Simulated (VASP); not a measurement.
# Rb2TlInCl6 (Fm-3m) in VASP: a series of runs

Runs on Rb2TlInCl6. Level: PBEsol. Tasks: single point, relaxation of cell and atoms.

All numbers are computed with VASP 6.6.1; they aren't measurements. Logs are shortened: lines on timing, memory, paths and dates and some standing lists are left out, and cuts for length are marked.

### 1 The cell of the first run

The structure is cubic, space group Fm-3m (No. 225). The conventional cell has a = 10.928 Å, b = 10.928 Å, c = 10.928 Å, α = 90.00°, β = 90.00°, γ = 90.00°. Within 5.1 Å of Rb (site symmetry -43m) lie 12 Cl at 3.87 Å and 4 Tl at 4.73 Å and 4 In at 4.73 Å. Within 3.9 Å of Tl (site symmetry m-3m) lie 6 Cl at 2.95 Å. In (site symmetry m-3m) has 6 Cl at 2.51 Å within 3.3 Å. Cl (site symmetry 4mm) has 1 In at 2.51 Å and 1 Tl at 2.95 Å within 3.3 Å.

### 2 Single point, PBEsol

The input, INCAR:

```
PREC = Accurate ; ENCUT = 520
EDIFF = 1E-6 ; ISMEAR = 0
SIGMA = 0.02 ; LREAL = F
LASPH = T ; NELM = 80
ALGO = Normal ; ISIF = 2
LWAVE = F ; LCHARG = T
GGA = PS ; LELF = T
LVHAR = T ; NBANDS = 54
```

The input, KPOINTS:

```
Automatic mesh
0
Gamma
  4 4 4
```

The input, POSCAR:

```
Rb2TlInCl6
1.0
    0.0000000000      5.4638810004      5.4638810004
    5.4638810004      0.0000000000      5.4638810004
    5.4638810004      5.4638810004      0.0000000000
Rb Tl In Cl
2 1 1 6
Direct
    0.7500000000      0.7500000000      0.7500000000
    0.2500000000      0.2500000000      0.2500000000
    0.5000000000      0.5000000000      0.5000000000
    0.0000000000      0.0000000000      0.0000000000
    0.7700070724      0.2299929276      0.2299929276
    0.2299929276      0.2299929276      0.7700070724
    0.2299929276      0.7700070724      0.7700070724
    0.2299929276      0.7700070724      0.2299929276
    0.7700070724      0.2299929276      0.7700070724
    0.7700070724      0.7700070724      0.2299929276
```

Potentials or basis: VASP PAW PBE potentials, release 64 (Rb_sv, Tl_d, In_d, Cl).

Run with:

```sh
cat potpaw_PBE.64/Rb_sv/POTCAR potpaw_PBE.64/Tl_d/POTCAR potpaw_PBE.64/In_d/POTCAR potpaw_PBE.64/Cl/POTCAR > POTCAR
mpirun -np 1 vasp_std > vasp.out
```

OUTCAR:

```text
PREC = Accurate
   ENCUT = 520
   EDIFF = 1E-6
   ISMEAR = 0
   LREAL = F
   LASPH = T
   NELM = 80
   ISIF = 2
   GGA = PS

 ion  position               nearest neighbor table
   1  0.750  0.750  0.750-   7 3.87   9 3.87  10 3.87   5 3.87   8 3.87  10 3.87   5 3.87   6 3.87
                             9 3.87   6 3.87   7 3.87   8 3.87   4 4.73   3 4.73   3 4.73   4 4.73
   2  0.250  0.250  0.250-   5 3.87   9 3.87  10 3.87   7 3.87   8 3.87  10 3.87   6 3.87   7 3.87
                             9 3.87   5 3.87   6 3.87   8 3.87   3 4.73   4 4.73   4 4.73   4 4.73
   3  0.500  0.500  0.500-   5 2.95   6 2.95   7 2.95   8 2.95   9 2.95  10 2.95   2 4.73   2 4.73
                             1 4.73   2 4.73   2 4.73   1 4.73   1 4.73   1 4.73
   4  0.000  0.000  0.000-   5 2.51   6 2.51   7 2.51   8 2.51   9 2.51  10 2.51   1 4.73   1 4.73
                             1 4.73   2 4.73   1 4.73   2 4.73   2 4.73   2 4.73
   5  0.770  0.230  0.230-   4 2.51   3 2.95   2 3.87   1 3.87   1 3.87   2 3.87
   6  0.230  0.230  0.770-   4 2.51   3 2.95   2 3.87   1 3.87   1 3.87   2 3.87
   7  0.230  0.770  0.770-   4 2.51   3 2.95   1 3.87   1 3.87   2 3.87   2 3.87
   8  0.230  0.770  0.230-   4 2.51   3 2.95   2 3.87   1 3.87   1 3.87   2 3.87
   9  0.770  0.230  0.770-   4 2.51   3 2.95   1 3.87   1 3.87   2 3.87   2 3.87
  10  0.770  0.770  0.230-   4 2.51   3 2.95   1 3.87   1 3.87   2 3.87   2 3.87

  LATTYP: Found a face centered cubic cell.
 ALAT       =    10.9277620008

  Lattice vectors:

 A1 = (   0.0000000000,   5.4638810004,   5.4638810004)
 A2 = (   5.4638810004,   0.0000000000,   5.4638810004)
 A3 = (   5.4638810004,   5.4638810004,   0.0000000000)

Analysis of symmetry for initial positions (statically):
[... 5 lines left out ...]
 face centered cubic supercell.

 Subroutine GETGRP returns: Found 48 space group operations
 (whereof 48 operations were pure point group operations)
 out of a pool of 48 trial point group operations.

The static configuration has the point symmetry O_h .

Analysis of symmetry for dynamics (positions and initial velocities):
[... 5 lines left out ...]
 face centered cubic supercell.

 Subroutine GETGRP returns: Found 48 space group operations
 (whereof 48 operations were pure point group operations)
 out of a pool of 48 trial point group operations.

The dynamic configuration has the point symmetry O_h .

 Subroutine INISYM returns: Found 48 space group operations
 (whereof 48 operations are pure point group operations),
 and found     1 'primitive' translations

----------------------------------------------------------------------------------------

                                     Primitive cell

  volume of cell :     326.2374

  direct lattice vectors                    reciprocal lattice vectors
     0.000000000  5.463881000  5.463881000    -0.091510046  0.091510046  0.091510046
     5.463881000  0.000000000  5.463881000     0.091510046 -0.091510046  0.091510046
     5.463881000  5.463881000  0.000000000     0.091510046  0.091510046 -0.091510046

  length of vectors
     7.727094614  7.727094614  7.727094614     0.158500049  0.158500049  0.158500049

  position of ions in fractional coordinates (direct lattice)
     0.750000000  0.750000000  0.750000000
     0.250000000  0.250000000  0.250000000
     0.500000000  0.500000000  0.500000000
     0.000000000  0.000000000  0.000000000
     0.770007072  0.229992928  0.229992928
     0.229992928  0.229992928  0.770007072
     0.229992928  0.770007072  0.770007072
     0.229992928  0.770007072  0.229992928
     0.770007072  0.229992928  0.770007072
     0.770007072  0.770007072  0.229992928

  ion indices of the primitive-cell ions
   primitive index   ion index
                 1           1
                 2           2
                 3           3
                 4           4
                 5           5
                 6           6
                 7           7
                 8           8
                 9           9
                10          10

----------------------------------------------------------------------------------------

 KPOINTS: Automatic mesh

Automatic generation of k-mesh.
 Grid dimensions read from file:
 generate k-points for:    4    4    4

 Generating k-lattice:

  Cartesian coordinates                     Fractional coordinates (reciprocal lattice)
    -0.022877511  0.022877511  0.022877511     0.250000000  0.000000000  0.000000000
     0.022877511 -0.022877511  0.022877511     0.000000000  0.250000000  0.000000000
     0.022877511  0.022877511 -0.022877511     0.000000000  0.000000000  0.250000000

  Length of vectors
     0.039625012  0.039625012  0.039625012

  Shift w.r.t. Gamma in fractional coordinates (k-lattice)
     0.000000000  0.000000000  0.000000000

 Subroutine IBZKPT returns following result:
 ===========================================

 Found      8 irreducible k-points:

 Following reciprocal coordinates:
            Coordinates               Weight
  0.000000  0.000000  0.000000      1.000000
  0.250000  0.000000  0.000000      8.000000
  0.500000  0.000000  0.000000      4.000000
  0.250000  0.250000  0.000000      6.000000
  0.500000  0.250000  0.000000     24.000000
 -0.250000  0.250000  0.000000     12.000000
  0.500000  0.500000  0.000000      3.000000
 -0.250000  0.500000  0.250000      6.000000
   k-points           NKPTS =      8   k-points in BZ     NKDIM =      8   number of bands    NBANDS=     54
   number of dos      NEDOS =    301   number of ions     NIONS =     10
   total plane-waves  NPLWV = 216000
   dimension x,y,z NGX =    60 NGY =   60 NGZ =   60
   dimension x,y,z NGXF=   120 NGYF=  120 NGZF=  120
   ions per type =               2   1   1   6
   NGX,Y,Z   is equivalent  to a cutoff of  12.91, 12.91, 12.91 a.u.
   NGXF,Y,Z  is equivalent  to a cutoff of  25.82, 25.82, 25.82 a.u.
 SYSTEM =  unknown system
   PREC   = accura    normal or accurate (medium, high low for compatibility)
   ISTART =      0    job   : 0-new  1-cont  2-samecut
   ICHARG =      2    charge: 1-file 2-atom 10-const
   ISPIN  =      1    spin polarized calculation?
   LNONCOLLINEAR =      F non collinear calculations
   LSORBIT =      F    spin-orbit coupling
   LASPH  =      T    aspherical Exc in radial PAW
   ENCUT  =  520.0 eV  38.22 Ry    6.18 a.u.  14.37 14.37 14.37*2*pi/ulx,y,z
   NELM   =     80;   NELMIN=  2; NELMDL= -5     # of ELM steps
   EDIFF  = 0.1E-05   stopping-criterion for ELM
   LREAL  =      F    real-space projection
   EDIFFG = 0.1E-04   stopping-criterion for IOM
   NSW    =      0    number of steps for IOM
   IBRION =     -1    ionic relax: 0-MD 1-quasi-New 2-CG
   NFREE  =      0    steps in history (QN), initial steepest desc. (CG)
   ISIF   =      2    stress and relaxation
   ISYM   =      2    0-nonsym 1-usesym 2-fastsym
   POTIM  = 0.5000    time-step for ionic-motion
   TEBEG  =    0.0;   TEEND  =   0.0 temperature during run
   PSTRESS=    0.0 pullay stress
   NELECT =      86.0000    total number of electrons
   NUPDOWN=      -1.0000    fix difference up-down
   EMIN   =  10.00;   EMAX   =-10.00  energy-range for DOS
   EFERMI =   0.00;   METHOD = LEGACY
   ISMEAR =     0;   SIGMA  =   0.02  broadening in eV -4-tet -1-fermi 0-gaus
   EFERMI_NEDOS =   21; number of points for ismear=-14 and -15
   IALGO  =     38    algorithm
   IMIX   =      4    mixing-type and parameters
     AMIX     =   0.40;   BMIX     =  1.00
     AMIX_MAG =   1.60;   BMIX_MAG =  1.00
  volume/ion in A,a.u.               =      32.62       220.16
  Fermi-wavevector in a.u.,A,eV,Ry     =   1.049695  1.983636 14.991707  1.101859
  Thomas-Fermi vector in A             =   2.184668
   LORBIT       =      0    0 simple, 1 ext, 2 COOP (PROOUT), +10 PAW based schemes
   GGA     = PS    functional components
   LHFCALC =     F    Hartree Fock is set to
   AEXX    =    0.0000 exact exchange contribution
   IVDW    =     0    specifies the selected vdW correction
   LEPSILON=     F    determine dielectric tensor
   LRPA    =     F    only Hartree local field effects (RPA)
 non-spin polarized calculation
 Gauss-broadening in eV      SIGMA  =   0.02
  energy-cutoff  :      520.00
  volume of cell :      326.24
 maximum number of plane-waves:      8836
 NGX is ok and might be reduce to    60
   NGX = 29   NGY = 29   NGZ = 29

 number of electron      85.9999994 magnetization

 Free energy of the ion-electron system (eV)
  ---------------------------------------------------
  ext. energy  EPLUGINS =         0.00000000
  ---------------------------------------------------
  free energy    TOTEN  =       -33.86118907 eV

  energy without entropy =      -33.86118907  energy(sigma->0) =      -33.86118907

 E-fermi :   0.7805     XC(G=0):  -7.9054

 val. band max:        0.6237354038   @ k =   0.5000   0.5000   0.0000
 cond. band min:       2.8047741035   @ k =   0.5000   0.0000   0.0000
 fundamental gap:      2.1810386998
 Fermi energy:         0.7804602617

 k-point     1 :       0.0000    0.0000    0.0000
  band No.  band energies     occupation
      1     -25.2599      2.00000
      2     -25.2586      2.00000
      3     -14.0220      2.00000
      4     -14.0220      2.00000
      5     -13.8826      2.00000
      6     -13.3530      2.00000
[... 46 lines left out ...]
     53       7.2340      0.00000
     54       7.2340      0.00000

 k-point     2 :       0.2500    0.0000    0.0000
  band No.  band energies     occupation
      1     -25.2597      2.00000
      2     -25.2588      2.00000
      3     -14.0231      2.00000
      4     -14.0231      2.00000
      5     -13.8498      2.00000
      6     -13.4000      2.00000
[... 46 lines left out ...]
     53       7.4563      0.00000
     54       7.4563      0.00000
[... 283 lines left out ...]
     53       7.8500      0.00000
     54       8.0061      0.00000

 k-point     8 :      -0.2500    0.5000    0.2500
  band No.  band energies     occupation
      1     -25.2592      2.00000
      2     -25.2592      2.00000
      3     -14.0497      2.00000
      4     -14.0229      2.00000
      5     -13.8060      2.00000
      6     -13.3902      2.00000
[... 46 lines left out ...]
     53       7.5666      0.00000
     54       7.8537      0.00000

------------------------ aborting loop because EDIFF is reached ----------------------------------------

  FORCE on cell =-STRESS in cart. coord.  units (eV):
  Direction    XX          YY          ZZ          XY          YZ          ZX
  --------------------------------------------------------------------------------------
  -------------------------------------------------------------------------------------
  Total       -0.0526607     -0.0526607     -0.0526607     -0.0000000     -0.0000000      0.0000000
  in kB       -0.2586210     -0.2586210     -0.2586210     -0.0000000     -0.0000000      0.0000000
  external PRESSURE =      -0.2586210 kB  Pullay stress =       0.0000000 kB

 VOLUME and BASIS-vectors are now :
 -----------------------------------------------------------------------------
  energy-cutoff  :      520.00
  volume of cell :      326.24
      direct lattice vectors                 reciprocal lattice vectors
     0.000000000  5.463881000  5.463881000    -0.091510046  0.091510046  0.091510046
     5.463881000  0.000000000  5.463881000     0.091510046 -0.091510046  0.091510046
     5.463881000  5.463881000  0.000000000     0.091510046  0.091510046 -0.091510046

 POSITION                                       TOTAL-FORCE (eV/Angst)
 -----------------------------------------------------------------------------------
      8.19582      8.19582      8.19582         0.000000      0.000000     -0.000000
      2.73194      2.73194      2.73194        -0.000000      0.000000     -0.000000
      5.46388      5.46388      5.46388         0.000000      0.000000     -0.000000
      0.00000      0.00000      0.00000         0.000000      0.000000     -0.000000
      2.51331      5.46388      5.46388         0.001013      0.000000     -0.000000
      5.46388      5.46388      2.51331         0.000000      0.000000      0.001013
      8.41445      5.46388      5.46388        -0.001013      0.000000     -0.000000
      5.46388      2.51331      5.46388         0.000000      0.001013     -0.000000
      5.46388      8.41445      5.46388         0.000000     -0.001013     -0.000000
      5.46388      5.46388      8.41445         0.000000      0.000000     -0.001013
 -----------------------------------------------------------------------------------
    total drift:                               -0.000000     -0.000000     -0.000000

  FREE ENERGIE OF THE ION-ELECTRON SYSTEM (eV)
  ---------------------------------------------------
  free  energy   TOTEN  =       -33.8611890672 eV

  energy  without entropy=      -33.8611890672  energy(sigma->0) =      -33.86118907
```

Wall time 3.7 min (1 thread of Oxide Virtual Turin-like, shared host); peak memory 0.54 GiB.

Results:

- Free energy: -33.8612 eV
- Pressure: 0.0 GPa
- Band gap on the k mesh: 2.18 eV, indirect (least direct gap 2.95 eV)

Levels at points of the mesh, in eV from the valence-band top:
| k point | band 41 | band 42 | band 43 | band 44 | band 45 | band 46 |
| --- | --- | --- | --- | --- | --- | --- |
| (0.00, 0.00, 0.00) | -1.23 | -1.23 | -1.23 | 3.85 | 3.98 | 3.98 |
| (0.50, 0.00, 0.00) | -1.41 | -1.39 | -0.77 | 2.18 | 4.98 | 5.29 |
| (0.50, 0.50, 0.00) | -1.61 | -1.25 | 0.00 | 3.50 | 4.63 | 4.63 |

Caveat: the PAW data sets were made with another functional, which shifts forces and pressure a little; spin-orbit coupling is left out, which moves the levels of the heavy elements.

### 3 Single point, PBEsol

The input, INCAR:

```
PREC = Accurate ; ENCUT = 520
EDIFF = 1E-6 ; ISMEAR = 0
SIGMA = 0.05 ; LREAL = F
LASPH = T ; NELM = 100
ALGO = Normal ; ISIF = 2
LWAVE = F ; LCHARG = F
GGA = PS ; NBANDS = 54
```

The input, KPOINTS:

```
regular mesh
0
Gamma
  4 4 4
```

POSCAR is that of step 2.

Potentials or basis: VASP PAW PBE potentials, release 64 (Rb_sv, Tl_d, In_d, Cl).

Run with:

```sh
cat potpaw_PBE.64/Rb_sv/POTCAR potpaw_PBE.64/Tl_d/POTCAR potpaw_PBE.64/In_d/POTCAR potpaw_PBE.64/Cl/POTCAR > POTCAR
mpirun -np 1 vasp_std > vasp.out
```

Wall time 4.1 min (1 thread of Oxide Virtual Turin-like, shared host); peak memory 0.54 GiB.

The run converged. Its results:

| Quantity | Value |
| --- | --- |
| Free energy | -33.8612 eV |
| Pressure | 0.0 GPa |
| Band gap on the k mesh | 2.18 eV, indirect (least direct gap 2.95 eV) |

Levels at points of the mesh, in eV from the valence-band top:
| k point | band 40 | band 41 | band 42 | band 43 | band 44 | band 45 | band 46 | band 47 |
| --- | --- | --- | --- | --- | --- | --- | --- | --- |
| (0.00, 0.00, 0.00) | -1.61 | -1.23 | -1.23 | -1.23 | 3.85 | 3.98 | 3.98 | 3.98 |
| (0.50, 0.00, 0.00) | -1.41 | -1.41 | -1.39 | -0.77 | 2.18 | 4.98 | 5.29 | 5.30 |
| (0.50, 0.50, 0.00) | -1.62 | -1.61 | -1.25 | 0.00 | 3.50 | 4.63 | 4.63 | 4.93 |

Caveat: the PAW data sets were made with another functional, which shifts forces and pressure a little; spin-orbit coupling is left out, which moves the levels of the heavy elements. Expect the measured gap to be larger: semilocal functionals such as PBEsol lack the derivative discontinuity.

(Continued in part 2 of 2.)
